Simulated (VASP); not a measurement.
# LiPb (R-3m) in VASP: electric field gradients with LDA

Aim: the electric field gradients of LiPb with LDA.

Program: VASP 6.6.1. These are calculated values, not measurements. Logs are shortened: lines on timing, memory, paths and dates and some standing lists are left out, and cuts for length are marked.

**1. The cell of the first run**

The structure is trigonal, space group R-3m (No. 166). Conventional cell: a = 4.987 Å, b = 4.987 Å, c = 6.188 Å, α = 90.00°, β = 90.00°, γ = 120.00°. Pb (site symmetry -3m) has 8 Li at 3.06 to 3.09 Å and 6 Pb at 3.54 Å within 4.0 Å. Li (site symmetry -3m) has 8 Pb at 3.06 to 3.09 Å and 6 Li at 3.54 Å within 4.0 Å.

**2. Electric field gradients, LDA**

INCAR

```
PREC = Accurate
ENCUT = 520
EDIFF = 1E-8
ISMEAR = -1
SIGMA = 0.05
LREAL = F
LASPH = T
NELM = 80
ALGO = Normal
ISIF = 2
LWAVE = F
LCHARG = F
GGA = CA
LEFG = T
NBANDS = 16
```

KPOINTS

```
Automatic mesh
0
Gamma
  12 12 12
```

POSCAR

```
LiPb
1.0
    2.4935000000      1.4396228962      2.0626666667
   -2.4935000000      1.4396228962      2.0626666667
    0.0000000000     -2.8792457924      2.0626666667
Pb Li
1 1
Direct
    0.0000000000      0.0000000000      0.0000000000
    0.5000000000      0.5000000000      0.5000000000
```

Potentials or basis: VASP PAW LDA potentials, release 64 (Pb_d, Li_sv).

On the command line:

```console
> cat potpaw_LDA.64/Pb_d/POTCAR potpaw_LDA.64/Li_sv/POTCAR > POTCAR
> mpirun -np 1 vasp_std > vasp.out
```

OUTCAR:

```text
PREC = Accurate
   ENCUT = 520
   EDIFF = 1E-8
   ISMEAR = -1
   LREAL = F
   LASPH = T
   NELM = 80
   ISIF = 2
   GGA = CA

 ion  position               nearest neighbor table
   1  0.000  0.000  0.000-   2 3.06   2 3.06   2 3.06   2 3.06   2 3.06   2 3.06   2 3.09   2 3.09

   2  0.500  0.500  0.500-   1 3.06   1 3.06   1 3.06   1 3.06   1 3.06   1 3.06   1 3.09   1 3.09

  LATTYP: Found a trigonal (rhomboedric) cell.
 ALAT       =     3.5418427564
 COS(alpha) =     0.0087340508

  Lattice vectors:

 A1 = (   2.4935000000,   1.4396228962,   2.0626666667)
 A2 = (  -2.4935000000,   1.4396228962,   2.0626666667)
 A3 = (   0.0000000000,  -2.8792457924,   2.0626666667)

Analysis of symmetry for initial positions (statically):
=====================================================================
 Subroutine PRICEL returns:
 Original cell was already a primitive cell.

 Routine SETGRP: Setting up the symmetry group for a
 trigonal (rhombohedral) supercell.

 Subroutine GETGRP returns: Found 12 space group operations
 (whereof 12 operations were pure point group operations)
 out of a pool of 12 trial point group operations.

The static configuration has the point symmetry D_3d.

Analysis of symmetry for dynamics (positions and initial velocities):
=====================================================================
 Subroutine PRICEL returns:
 Original cell was already a primitive cell.

 Routine SETGRP: Setting up the symmetry group for a
 trigonal (rhombohedral) supercell.

 Subroutine GETGRP returns: Found 12 space group operations
 (whereof 12 operations were pure point group operations)
 out of a pool of 12 trial point group operations.

The dynamic configuration has the point symmetry D_3d.

 Subroutine INISYM returns: Found 12 space group operations
 (whereof 12 operations are pure point group operations),
 and found     1 'primitive' translations

----------------------------------------------------------------------------------------

                                     Primitive cell

  volume of cell :      44.4261

  direct lattice vectors                    reciprocal lattice vectors
     2.493500000  1.439622896  2.062666667     0.200521356  0.115771059  0.161603103
    -2.493500000  1.439622896  2.062666667    -0.200521356  0.115771059  0.161603103
     0.000000000 -2.879245792  2.062666667     0.000000000 -0.231542117  0.161603103

  length of vectors
     3.541842756  3.541842756  3.541842756     0.282360257  0.282360257  0.282360257

  position of ions in fractional coordinates (direct lattice)
     0.000000000  0.000000000  0.000000000
     0.500000000  0.500000000  0.500000000

  ion indices of the primitive-cell ions
   primitive index   ion index
                 1           1
                 2           2

----------------------------------------------------------------------------------------

 KPOINTS: Automatic mesh

Automatic generation of k-mesh.
 Grid dimensions read from file:
 generate k-points for:   12   12   12

 Generating k-lattice:

  Cartesian coordinates                     Fractional coordinates (reciprocal lattice)
     0.016710113  0.009647588  0.013466925     0.083333333  0.000000000  0.000000000
    -0.016710113  0.009647588  0.013466925     0.000000000  0.083333333  0.000000000
     0.000000000 -0.019295176  0.013466925     0.000000000  0.000000000  0.083333333

  Length of vectors
     0.023530021  0.023530021  0.023530021

  Shift w.r.t. Gamma in fractional coordinates (k-lattice)
     0.000000000  0.000000000  0.000000000

 Subroutine IBZKPT returns following result:
 ===========================================

 Found    189 irreducible k-points:

 Following reciprocal coordinates:
            Coordinates               Weight
  0.000000  0.000000  0.000000      1.000000
  0.083333  0.000000  0.000000      6.000000
  0.166667  0.000000  0.000000      6.000000
  0.250000  0.000000  0.000000      6.000000
  0.333333  0.000000 -0.000000      6.000000
  0.416667  0.000000  0.000000      6.000000
[... 16 lines left out ...]
  0.500000  0.166667  0.000000     12.000000
 -0.416667  0.166667  0.000000     12.000000
 [... further k-points ...]
   k-points           NKPTS =    189   k-points in BZ     NKDIM =    189   number of bands    NBANDS=     16
   number of dos      NEDOS =    301   number of ions     NIONS =      2
   total plane-waves  NPLWV =  21952
   dimension x,y,z NGX =    28 NGY =   28 NGZ =   28
   dimension x,y,z NGXF=    56 NGYF=   56 NGZF=   56
   ions per type =               1   1
   NGX,Y,Z   is equivalent  to a cutoff of  13.14, 13.14, 13.14 a.u.
   NGXF,Y,Z  is equivalent  to a cutoff of  26.29, 26.29, 26.29 a.u.
 SYSTEM =  unknown system
   PREC   = accura    normal or accurate (medium, high low for compatibility)
   ISTART =      0    job   : 0-new  1-cont  2-samecut
   ICHARG =      2    charge: 1-file 2-atom 10-const
   ISPIN  =      1    spin polarized calculation?
   LNONCOLLINEAR =      F non collinear calculations
   LSORBIT =      F    spin-orbit coupling
   LASPH  =      T    aspherical Exc in radial PAW
   ENCUT  =  520.0 eV  38.22 Ry    6.18 a.u.   6.59  6.59  6.59*2*pi/ulx,y,z
   NELM   =     80;   NELMIN=  2; NELMDL= -5     # of ELM steps
   EDIFF  = 0.1E-07   stopping-criterion for ELM
   LREAL  =      F    real-space projection
   EDIFFG = 0.1E-06   stopping-criterion for IOM
   NSW    =      0    number of steps for IOM
   IBRION =     -1    ionic relax: 0-MD 1-quasi-New 2-CG
   NFREE  =      0    steps in history (QN), initial steepest desc. (CG)
   ISIF   =      2    stress and relaxation
   ISYM   =      2    0-nonsym 1-usesym 2-fastsym
   POTIM  = 0.5000    time-step for ionic-motion
   TEBEG  =    0.0;   TEEND  =   0.0 temperature during run
   PSTRESS=    0.0 pullay stress
   NELECT =      17.0000    total number of electrons
   NUPDOWN=      -1.0000    fix difference up-down
   EMIN   =  10.00;   EMAX   =-10.00  energy-range for DOS
   EFERMI =   0.00;   METHOD = LEGACY
   ISMEAR =    -1;   SIGMA  =   0.05  broadening in eV -4-tet -1-fermi 0-gaus
   EFERMI_NEDOS =   21; number of points for ismear=-14 and -15
   IALGO  =     38    algorithm
   IMIX   =      4    mixing-type and parameters
     AMIX     =   0.40;   BMIX     =  1.00
     AMIX_MAG =   1.60;   BMIX_MAG =  1.00
  volume/ion in A,a.u.               =      22.21       149.90
  Fermi-wavevector in a.u.,A,eV,Ry     =   1.188534  2.246004 19.219773  1.412613
  Thomas-Fermi vector in A             =   2.324662
   LORBIT       =      0    0 simple, 1 ext, 2 COOP (PROOUT), +10 PAW based schemes
   GGA     = CA    functional components
   LHFCALC =     F    Hartree Fock is set to
   AEXX    =    0.0000 exact exchange contribution
   IVDW    =     0    specifies the selected vdW correction
   LEPSILON=     F    determine dielectric tensor
   LRPA    =     F    only Hartree local field effects (RPA)
 non-spin polarized calculation
  energy-cutoff  :      520.00
  volume of cell :       44.43
 maximum number of plane-waves:      1222
   NGX = 13   NGY = 13   NGZ = 13

 number of electron      17.0000014 magnetization

 Free energy of the ion-electron system (eV)
  ---------------------------------------------------
  ext. energy  EPLUGINS =         0.00000000
  ---------------------------------------------------
  free energy    TOTEN  =        -6.93253535 eV

  energy without entropy =       -6.92560344  energy(sigma->0) =       -6.92906940

 E-fermi :   5.3562     XC(G=0):  -9.6793

 val. band max:        5.3519416831   @ k =   0.5000   0.2500   0.0000
 cond. band min:       5.3745532414   @ k =  -0.2500   0.3333   0.2500
 fundamental gap:      0.0226115583
 Fermi energy:         5.3561622607

 k-point     1 :       0.0000    0.0000    0.0000
  band No.  band energies     occupation
      1     -40.3856      2.00000
      2     -11.5010      2.00000
      3     -11.5010      2.00000
      4     -11.2573      2.00000
      5     -11.2573      2.00000
      6     -11.2551      2.00000
[... 8 lines left out ...]
     15      17.9531      0.00000
     16      17.9531      0.00000

 k-point     2 :       0.0833    0.0000    0.0000
  band No.  band energies     occupation
      1     -40.3855      2.00000
      2     -11.5000      2.00000
      3     -11.4863      2.00000
      4     -11.2626      2.00000
      5     -11.2612      2.00000
      6     -11.2559      2.00000
[... 8 lines left out ...]
     15      17.5346      0.00000
     16      17.6737      0.00000
[... 387 lines left out ...]
      5     -11.2683      2.00000
      6     -11.2585      2.00000
[... 8 lines left out ...]
     15      16.5073      0.00000
     16      16.8492      0.00000

 k-point    24 :      -0.4167    0.1667    0.0000
  band No.  band energies     occupation
      1     -40.3840      2.00000
      2     -11.4504      2.00000
      3     -11.3532      2.00000
      4     -11.3259      2.00000
      5     -11.2733      2.00000
      6     -11.2686      2.00000
[... 8 lines left out ...]
     15      16.0980      0.00000
     16      17.3551      0.00000

 [... further k-points ...]
[... 5 lines left out ...]
  --------------------------------------------------------------------------------------
  -------------------------------------------------------------------------------------
  Total       -0.6023828     -0.6023828     -0.7278735      0.0000000      0.0000000      0.0000000
  in kB      -21.7242464    -21.7242464    -26.2499263      0.0000000      0.0000000      0.0000000
  external PRESSURE =     -23.2328064 kB  Pullay stress =       0.0000000 kB

 VOLUME and BASIS-vectors are now :
 -----------------------------------------------------------------------------
  energy-cutoff  :      520.00
  volume of cell :       44.43
      direct lattice vectors                 reciprocal lattice vectors
     2.493500000  1.439622896  2.062666667     0.200521356  0.115771059  0.161603103
    -2.493500000  1.439622896  2.062666667    -0.200521356  0.115771059  0.161603103
     0.000000000 -2.879245792  2.062666667     0.000000000 -0.231542117  0.161603103

 POSITION                                       TOTAL-FORCE (eV/Angst)
 -----------------------------------------------------------------------------------
      0.00000      0.00000      0.00000        -0.000000     -0.000000     -0.000000
      0.00000      0.00000      3.09400         0.000000      0.000000      0.000000
 -----------------------------------------------------------------------------------
    total drift:                               -0.000000     -0.000000      0.000000

  FREE ENERGIE OF THE ION-ELECTRON SYSTEM (eV)
  ---------------------------------------------------
  free  energy   TOTEN  =        -6.9325353544 eV

  energy  without entropy=       -6.9256034445  energy(sigma->0) =       -6.92906940

 Electric field gradients (V/A^2)
---------------------------------------------------------------------
 ion       V_xx      V_yy      V_zz      V_xy      V_xz      V_yz
---------------------------------------------------------------------
   1     -10.498   -10.498    20.996    -0.000    -0.000    -0.000
   2      -0.007    -0.007     0.013     0.000     0.000     0.000
---------------------------------------------------------------------

 Electric field gradients after diagonalization (V/A^2)
 (convention: |V_zz| > |V_xx| > |V_yy|)
----------------------------------------------------------------------
 ion       V_xx      V_yy      V_zz     asymmetry (V_yy - V_xx)/ V_zz
----------------------------------------------------------------------
   1     -10.498   -10.498    20.996       0.000
   2      -0.007    -0.007     0.013       0.000
----------------------------------------------------------------------

           NMR quadrupolar parameters

 Cq : quadrupolar parameter    Cq=e*Q*V_zz/h
 eta: asymmetry parameters     (V_yy - V_xx)/ V_zz
 Q  : nuclear electric quadrupole moment in mb (millibarn)
----------------------------------------------------------------------
 ion       Cq(MHz)       eta       Q (mb)
----------------------------------------------------------------------
   1       0.051       0.000       1.000
   2       0.000       0.000       1.000
----------------------------------------------------------------------
```

It took 79 s on 1 thread of Intel Xeon Platinum 8488C (Sapphire Rapids), shared host; peak memory 0.23 GiB.

What came out:

| Item | Value |
| --- | --- |
| Free energy | -6.9325 eV |
| Band gap on the k mesh | zero (an odd number of electrons rules out a gap without spin polarisation) |
| Largest electric field gradient by atom | Pb +21.0; Li +0.0 V/Å² |

Electric field gradients, principal values (V/Å²):
```csv
atom,least,middle,greatest (by size)
1 Pb,-10.498,-10.498,20.996
2 Li,-0.007,-0.007,0.013
```

Caveat: the cutoff is under 1.25 times the usual one of these potentials, so pressure, stress and relaxed cells hold a basis-set (Pulay) error; without QUAD_EFG the Cq values of the log hold for a quadrupole moment of 1 mb, not for the nuclei; spin-orbit coupling is left out, which moves the levels of the heavy elements.
